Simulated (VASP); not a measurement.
# TaSe2: zone-centre modes, functional by functional, part 2 of 3

How much do the zone-centre frequencies of TaSe2 depend on the functional? The starting structure is a measured crystal structure from the Crystallography Open Database.

VASP 6.6.1.

## (2) Modes with LDA (continued)

Level of this step: LDA; plane waves and PAW (Ta_pv, Se) (VASP).

From OUTCAR (step 2):

```text
ion  position               nearest neighbor table
   1  0.000  0.000  0.750-   3 2.57   5 2.57   3 2.57   5 2.57   3 2.57   5 2.57
   2  0.000  0.000  0.250-   4 2.57   6 2.57   4 2.57   6 2.57   4 2.57   6 2.57
   3  0.667  0.333  0.886-   1 2.57   1 2.57   1 2.57
   4  0.333  0.667  0.386-   2 2.57   2 2.57   2 2.57
   5  0.667  0.333  0.614-   1 2.57   1 2.57   1 2.57
   6  0.333  0.667  0.114-   2 2.57   2 2.57   2 2.57

  LATTYP: Found a hexagonal cell.
 ALAT       =     3.3971654232
 C/A-ratio  =     3.5951610318

 Subroutine GETGRP returns: Found 24 space group operations
 (whereof 12 operations were pure point group operations)

The static configuration has the point symmetry D_3d.
 The point group associated with its full space group is D_6h.

 Found     57 irreducible k-points:

   k-points           NKPTS =     57   k-points in BZ     NKDIM =     57   number of bands    NBANDS=     29

   dimension x,y,z NGX =    24 NGY =   24 NGZ =   90
   dimension x,y,z NGXF=    48 NGYF=   48 NGZF=  180

   ENCUT  =  450.0 eV  33.07 Ry    5.75 a.u.   5.88  5.88 21.13*2*pi/ulx,y,z

   NELECT =      46.0000    total number of electrons

 k-points in reciprocal lattice and weights: Automatic mesh
   0.00000000  0.00000000  0.00000000       0.002
   0.08333333  0.00000000  0.00000000       0.010
   0.16666667  0.00000000  0.00000000       0.010
   0.25000000  0.00000000  0.00000000       0.010
   0.33333333  0.00000000  0.00000000       0.010
   0.41666667  0.00000000  0.00000000       0.010
   0.50000000  0.00000000  0.00000000       0.005
   0.08333333  0.08333333  0.00000000       0.010
   0.16666667  0.08333333  0.00000000       0.021
[...]
0.33333333  0.25000000  0.50000000       0.021
   0.33333333  0.33333333  0.50000000       0.003

 average (electrostatic) potential at core
       1 -38.3344       2 -38.3479       3 -59.2386       4 -59.2284       5 -59.2189
       6 -59.2251

 E-fermi :   4.8266

 k-point     1 :       0.0000    0.0000    0.0000
  band No.  band energies     occupation
    ...
     17       2.8486      2.00000
     18       3.8905      2.00000
     19       3.8905      2.00000
     20       3.9672      2.00000
     21       3.9672      2.00000
     22       4.9899     -0.06414
     23       5.1204     -0.01823
     24       6.2663     -0.00000
     25       7.9065      0.00000
     26       7.9065      0.00000
    ...

 k-point     2 :       0.0833    0.0000    0.0000
  band No.  band energies     occupation
    ...
     17       2.9403      2.00000
     18       3.5673      2.00000
     19       3.6888      2.00000
     20       3.8177      2.00000
     21       3.8443      2.00000
     22       4.9841     -0.05919
     23       5.0530     -0.05447
     24       5.9862     -0.00000
     25       7.8412      0.00000
     26       7.9186      0.00000
    ...

 k-point     3 :       0.1667    0.0000    0.0000
  band No.  band energies     occupation
    ...
     19       3.2542      2.00000
     20       3.3806      2.00000
     21       3.4407      2.00000
     22       4.8107      1.17795
     23       4.8590      0.64335
     24       5.3816     -0.00000
     25       7.2583     -0.00000
     26       7.6878     -0.00000
     27       7.8248     -0.00000
     28       8.1448      0.00000
    ...

  Total        0.1549363      0.1549363      0.3690539      0.0000000      0.0000000     -0.0000000
  in kB        2.0335957      2.0335957      4.8439690      0.0000000      0.0000000     -0.0000000
  external PRESSURE =       2.9703868 kB  Pullay stress =       0.0000000 kB

  energy-cutoff  :      450.00
  volume of cell :      122.07
      direct lattice vectors                 reciprocal lattice vectors
     3.397165423  0.000000000  0.000000000     0.294363057  0.169950590  0.000000000
    -1.698582712  2.942031557  0.000000000     0.000000000  0.339901181  0.000000000
     0.000000000  0.000000000 12.213356748     0.000000000  0.000000000  0.081877572

 POSITION                                       TOTAL-FORCE (eV/Angst)
 -----------------------------------------------------------------------------------
      0.00000      0.00000      9.16002         0.000000     -0.000000     -0.157004
      0.00000      0.00000      3.05334         0.000000      0.000000      0.010181
      1.69858      0.98068     10.80682         0.000000     -0.000000      0.205395
     -0.00000      1.96135      4.71514        -0.000000     -0.000000     -0.004843
      1.69858      0.98068      7.49822        -0.000000     -0.000000     -0.037312
     -0.00000      1.96135      1.39154        -0.000000     -0.000000     -0.016416
 -----------------------------------------------------------------------------------
    total drift:                                0.000000     -0.000000      0.000049

  FREE ENERGIE OF THE ION-ELECTRON SYSTEM (eV)
  ---------------------------------------------------
  free  energy   TOTEN  =       -47.3357898436 eV

  energy  without entropy=      -47.3339442575  energy(sigma->0) =      -47.33517465

 Eigenvectors and eigenvalues of the dynamical matrix
 ----------------------------------------------------

   1 f  =    8.143698 THz    51.168364 2PiTHz  271.644526 cm-1    33.679614 meV
             X         Y         Z           dx          dy          dz
      0.000000  0.000000  9.160018    -0.000000   -0.000000    0.462367
      0.000000  0.000000  3.053339    -0.000000    0.000000   -0.462367
      1.698583  0.980677 10.821818     0.000000    0.000000   -0.378297
     -0.000000  1.961354  4.715140     0.000000   -0.000000    0.378297
      1.698583  0.980677  7.498217     0.000000    0.000000   -0.378297
     -0.000000  1.961354  1.391539     0.000000   -0.000000    0.378297

   2 f  =    7.483344 THz    47.019237 2PiTHz  249.617488 cm-1    30.948610 meV
             X         Y         Z           dx          dy          dz
      0.000000  0.000000  9.160018    -0.000000   -0.000000    0.482692
      0.000000  0.000000  3.053339    -0.000000    0.000000    0.482692
      1.698583  0.980677 10.821818     0.000000    0.000000   -0.365383
     -0.000000  1.961354  4.715140     0.000000   -0.000000   -0.365383
      1.698583  0.980677  7.498217     0.000000    0.000000   -0.365383
     -0.000000  1.961354  1.391539     0.000000   -0.000000   -0.365383

   3 f  =    7.110315 THz    44.675427 2PiTHz  237.174580 cm-1    29.405887 meV
             X         Y         Z           dx          dy          dz
      0.000000  0.000000  9.160018     0.000000    0.000000   -0.000000
      0.000000  0.000000  3.053339     0.000000   -0.000000   -0.000000
      1.698583  0.980677 10.821818    -0.000000   -0.000000   -0.500000
     -0.000000  1.961354  4.715140    -0.000000   -0.000000   -0.500000
      1.698583  0.980677  7.498217     0.000000   -0.000000    0.500000
     -0.000000  1.961354  1.391539    -0.000000    0.000000    0.500000

   4 f  =    6.865912 THz    43.139797 2PiTHz  229.022173 cm-1    28.395118 meV
             X         Y         Z           dx          dy          dz
      0.000000  0.000000  9.160018     0.000000   -0.000000   -0.000000
      0.000000  0.000000  3.053339     0.000000    0.000000   -0.000000
      1.698583  0.980677 10.821818    -0.000000    0.000000    0.500000
     -0.000000  1.961354  4.715140    -0.000000   -0.000000   -0.500000
      1.698583  0.980677  7.498217    -0.000000    0.000000   -0.500000
     -0.000000  1.961354  1.391539    -0.000000   -0.000000    0.500000

   5 f  =    6.391506 THz    40.159014 2PiTHz  213.197678 cm-1    26.433131 meV
             X         Y         Z           dx          dy          dz
      0.000000  0.000000  9.160018     0.000000   -0.482649    0.000000
      0.000000  0.000000  3.053339     0.000000   -0.482649    0.000000
      1.698583  0.980677 10.821818    -0.000000    0.365411   -0.000000
     -0.000000  1.961354  4.715140    -0.000000    0.365411   -0.000000
      1.698583  0.980677  7.498217    -0.000000    0.365411    0.000000
     -0.000000  1.961354  1.391539    -0.000000    0.365411    0.000000

   6 f  =    6.391506 THz    40.159014 2PiTHz  213.197678 cm-1    26.433131 meV
             X         Y         Z           dx          dy          dz
      0.000000  0.000000  9.160018     0.482649    0.000000    0.000000
      0.000000  0.000000  3.053339     0.482649    0.000000   -0.000000
      1.698583  0.980677 10.821818    -0.365411   -0.000000   -0.000000
     -0.000000  1.961354  4.715140    -0.365411   -0.000000    0.000000
      1.698583  0.980677  7.498217    -0.365411   -0.000000    0.000000
     -0.000000  1.961354  1.391539    -0.365411   -0.000000   -0.000000

   7 f  =    6.258337 THz    39.322288 2PiTHz  208.755635 cm-1    25.882388 meV
             X         Y         Z           dx          dy          dz
      0.000000  0.000000  9.160018     0.000002    0.477982   -0.000000
      0.000000  0.000000  3.053339    -0.000002   -0.477982   -0.000000
      1.698583  0.980677 10.821818    -0.000001   -0.368465   -0.000000
     -0.000000  1.961354  4.715140     0.000001    0.368465   -0.000000
      1.698583  0.980677  7.498217    -0.000001   -0.368465   -0.000000
     -0.000000  1.961354  1.391539     0.000001    0.368465    0.000000

   8 f  =    6.258337 THz    39.322288 2PiTHz  208.755635 cm-1    25.882388 meV
             X         Y         Z           dx          dy          dz
      0.000000  0.000000  9.160018     0.477982   -0.000002   -0.000000
      0.000000  0.000000  3.053339    -0.477982    0.000002    0.000000
      1.698583  0.980677 10.821818    -0.368465    0.000001    0.000000
     -0.000000  1.961354  4.715140     0.368465   -0.000001   -0.000000
      1.698583  0.980677  7.498217    -0.368465    0.000001   -0.000000
     -0.000000  1.961354  1.391539     0.368465   -0.000001    0.000000

   9 f  =    4.211830 THz    26.463706 2PiTHz  140.491512 cm-1    17.418720 meV
             X         Y         Z           dx          dy          dz
      0.000000  0.000000  9.160018    -0.000000   -0.000000    0.000000
      0.000000  0.000000  3.053339    -0.000000    0.000000   -0.000000
      1.698583  0.980677 10.821818    -0.000004   -0.500000    0.000000
     -0.000000  1.961354  4.715140     0.000004    0.500000   -0.000000
      1.698583  0.980677  7.498217     0.000004    0.500000    0.000000
     -0.000000  1.961354  1.391539    -0.000004   -0.500000   -0.000000

  10 f  =    4.211830 THz    26.463706 2PiTHz  140.491512 cm-1    17.418720 meV
             X         Y         Z           dx          dy          dz
      0.000000  0.000000  9.160018     0.000000    0.000000   -0.000000
      0.000000  0.000000  3.053339    -0.000000    0.000000    0.000000
      1.698583  0.980677 10.821818     0.500000   -0.000004    0.000000
     -0.000000  1.961354  4.715140    -0.500000    0.000004    0.000000
      1.698583  0.980677  7.498217    -0.500000    0.000004    0.000000
     -0.000000  1.961354  1.391539     0.500000   -0.000004    0.000000

  11 f  =    4.150774 THz    26.080084 2PiTHz  138.454926 cm-1    17.166215 meV
             X         Y         Z           dx          dy          dz
      0.000000  0.000000  9.160018    -0.000000    0.000000   -0.000000
      0.000000  0.000000  3.053339     0.000000   -0.000000   -0.000000
      1.698583  0.980677 10.821818     0.000003    0.500000   -0.000000
     -0.000000  1.961354  4.715140     0.000003    0.500000   -0.000000
      1.698583  0.980677  7.498217    -0.000003   -0.500000   -0.000000
     -0.000000  1.961354  1.391539    -0.000003   -0.500000   -0.000000

  12 f  =    4.150774 THz    26.080084 2PiTHz  138.454926 cm-1    17.166215 meV
             X         Y         Z           dx          dy          dz
      0.000000  0.000000  9.160018     0.000000    0.000000    0.000000
      0.000000  0.000000  3.053339     0.000000    0.000000   -0.000000
      1.698583  0.980677 10.821818     0.500000   -0.000003   -0.000000
     -0.000000  1.961354  4.715140     0.500000   -0.000003   -0.000000
      1.698583  0.980677  7.498217    -0.500000    0.000003   -0.000000
     -0.000000  1.961354  1.391539    -0.500000    0.000003   -0.000000

  13 f  =    1.361959 THz     8.557438 2PiTHz   45.430049 cm-1     5.632606 meV
             X         Y         Z           dx          dy          dz
      0.000000  0.000000  9.160018    -0.000000   -0.000000   -0.534992
      0.000000  0.000000  3.053339     0.000000    0.000000    0.534992
      1.698583  0.980677 10.821818    -0.000000   -0.000000   -0.326943
     -0.000000  1.961354  4.715140     0.000000    0.000000    0.326943
      1.698583  0.980677  7.498217    -0.000000   -0.000000   -0.326943
     -0.000000  1.961354  1.391539     0.000000    0.000000    0.326943
    [... 42 further lines ...]
     -0.000000  1.961354  4.715140    -0.016311   -0.340894    0.000000
      1.698583  0.980677  7.498217    -0.016311   -0.340894    0.000000
     -0.000000  1.961354  1.391539    -0.016311   -0.340894    0.000000

 ELASTIC MODULI CONTR FROM IONIC RELAXATION (kBar)
 Direction    XX          YY          ZZ          XY          YZ          ZX
 --------------------------------------------------------------------------------
 XX        -383.5755   -203.1655   -724.1385     -0.0000      0.0000     -0.0000
 YY        -203.1655   -383.5755   -724.1385      0.0000     -0.0000      0.0000
 ZZ        -724.1385   -724.1385  -1787.4208      0.0000      0.0000     -0.0000
 XY          -0.0000      0.0000      0.0000    -90.2050      0.0000      0.0000
 YZ           0.0000      0.0000      0.0000      0.0000   -621.0045     -0.0000
 ZX          -0.0000      0.0000     -0.0000      0.0000     -0.0000   -621.0045
 --------------------------------------------------------------------------------

 total charge
# of ion       s       p       d       tot
------------------------------------------
    1        0.293   6.188   2.391   8.871
    2        0.293   6.188   2.391   8.871
    3        1.474   2.377   0.061   3.913
    4        1.474   2.377   0.061   3.913
    5        1.474   2.377   0.061   3.913
    6        1.474   2.377   0.061   3.913
--------------------------------------------------
tot          6.481  21.885   5.027  33.393

[... 3 further parts left out ...]
```

The last energy, forces, stress and levels in OUTCAR belong to the last displaced cell, not to the cell of POSCAR.

LDA: the zone-centre modes are at the top B1g (2) 271.6, A2u 249.6, A1g 237.2, B2u 229.0 cm⁻¹, at the bottom E2u 140.5, E1g 138.5, B1g (1) 45.4, E2g (1) 27.2 cm⁻¹, with 2 more of the listed ones between.

## (3) Modes with LDA at the measured cell

The atoms were first relaxed in the fixed cell, in a run that isn't shown.

Contents of INCAR:

```
SYSTEM = TaSe2
PREC = Accurate
ENCUT = 450
EDIFF = 1E-08
NELM = 100
ISMEAR = 1
SIGMA = 0.15
LREAL = .FALSE.
ALGO = Normal
GGA = CA
NBANDS = 29
LASPH = .TRUE.
LORBIT = 11
LWAVE = .FALSE.
LCHARG = .FALSE.
KPAR = 8
IBRION = 6
NFREE = 2
POTIM = 0.015
NSW = 1
ISIF = 2
```

Contents of POSCAR:

```
TaSe2
1.0
    3.4300000000      0.0000000000      0.0000000000
   -1.7150000000      2.9704671350      0.0000000000
    0.0000000000      0.0000000000     12.7100000000
Ta Se
2 4
Direct
    0.0000000000      0.0000000000      0.7500000000
    0.0000000000      0.0000000000      0.2500000000
    0.6666666667      0.3333333333      0.8803499009
    0.3333333333      0.6666666667      0.3803499009
    0.6666666667      0.3333333333      0.6196500991
    0.3333333333      0.6666666667      0.1196500991
```

Contents of KPOINTS:

```
Automatic mesh
0
Gamma
12 12 4
0 0 0
```

Potentials, in the order of the species: Ta_pv and Se (LDA family, release 64).

On the command line:

```sh
mpirun -np 8 vasp_std
```

The log of the run:

```text
[banner, memory and clock lines left out]
running    8 mpi-ranks, on    1 nodes
[...]
[... a notice as in an earlier step ...]

 LDA part: xc-table for (Slater(with rela. corr.)+CA(PZ))
 , standard interpolation
 POSCAR, INCAR and KPOINTS ok, starting setup
[...]
entering main loop
       N       E                     dE             d eps       ncg     rms          rms(c)
DAV:   1     0.316897516854E+03    0.31690E+03   -0.21505E+04  3538   0.131E+03
DAV:   2    -0.302952953242E+02   -0.34719E+03   -0.33850E+03  4118   0.319E+02
DAV:   3    -0.491164016308E+02   -0.18821E+02   -0.18503E+02  4048   0.687E+01
DAV:   4    -0.495504587228E+02   -0.43406E+00   -0.42982E+00  4234   0.100E+01
[...]
DAV:  14    -0.472896231210E+02    0.63359E-07   -0.15026E-06  4299   0.568E-03    0.239E-03
DAV:  15    -0.472896231240E+02   -0.30386E-08   -0.29995E-07  3970   0.232E-03    0.138E-03
DAV:  16    -0.472896231185E+02    0.55493E-08   -0.33353E-08  3360   0.891E-04
   1 F= -.47289623E+02 E0= -.47289106E+02  d E =-.155127E-02
[... from here on, the cycles between the ionic steps are left out ...]
   2 F= -.47288123E+02 E0= -.47287583E+02  d E =-.161975E-02
   3 F= -.47288123E+02 E0= -.47287583E+02  d E =-.161976E-02
   4 F= -.47287476E+02 E0= -.47286949E+02  d E =-.157956E-02
   5 F= -.47287476E+02 E0= -.47286949E+02  d E =-.157952E-02
   6 F= -.47288951E+02 E0= -.47288427E+02  d E =-.157254E-02
   7 F= -.47288951E+02 E0= -.47288427E+02  d E =-.157256E-02
   8 F= -.47288203E+02 E0= -.47287643E+02  d E =-.167919E-02
   9 F= -.47288165E+02 E0= -.47287677E+02  d E =-.146455E-02
 Finite differences progress:
  Degree of freedom:   4/  4
  Displacement:        2/  2
  Total:               8/  8
```

Elapsed: 13 min, on 8 MPI ranks of AMD EPYC 7R13 (Zen 3), shared host; peak memory 9.3 GiB; 1.7 h of CPU time.

Parts of OUTCAR (step 3):

```text
  Total       -1.8062589     -1.8062589     -0.9131969      0.0000000      0.0000000      0.0000000
  in kB      -22.3473570    -22.3473570    -11.2982351      0.0000000      0.0000000      0.0000000
  external PRESSURE =     -18.6643164 kB  Pullay stress =       0.0000000 kB

 POSITION                                       TOTAL-FORCE (eV/Angst)
 -----------------------------------------------------------------------------------
      0.00000      0.00000      9.53250         0.000000     -0.000000     -0.146678
      0.00000      0.00000      3.17750         0.000000      0.000000      0.012497
      1.71500      0.99016     11.17425        -0.000000     -0.000000      0.194495
     -0.00000      1.98031      4.83425         0.000000     -0.000000     -0.006100
      1.71500      0.99016      7.87575        -0.000000     -0.000000     -0.042333
     -0.00000      1.98031      1.52075         0.000000     -0.000000     -0.011881
 -----------------------------------------------------------------------------------
    total drift:                                0.000000     -0.000000     -0.000066

  FREE ENERGIE OF THE ION-ELECTRON SYSTEM (eV)
  ---------------------------------------------------
  free  energy   TOTEN  =       -47.2881648734 eV

  energy  without entropy=      -47.2867003205  energy(sigma->0) =      -47.28767669

[... 1 part as in an earlier step ...]

[... 2 further parts left out ...]
[key lines of the parts left out:]
E-fermi :   4.1907
```

The last energy, forces and stress in OUTCAR belong to the last displaced cell, not to that of POSCAR.

With LDA at the measured cell the modes are at the top B1g (2) 262.4, A2u 238.9 cm⁻¹, at the bottom B1g (1) 26.4, E2g (1) 18.0 cm⁻¹, with 6 more of the listed ones between; the largest shift is -19.0 cm⁻¹, in B1g (1), from LDA.

(Part 2 of 3 ends here.)

[Lines on the potential files, build, host, timing and source positions are cut from VASP's logs without a mark.]

[Logs are printed without paths, hosts, clocks, repeated set-up lines and the standing remarks that a program may print on its own settings, such as how far it seeks lower states.]

[Hosts, paths, dates, database ids (printed as entryN), source tags and the programs' standing remarks are cut or masked in the printed files.]
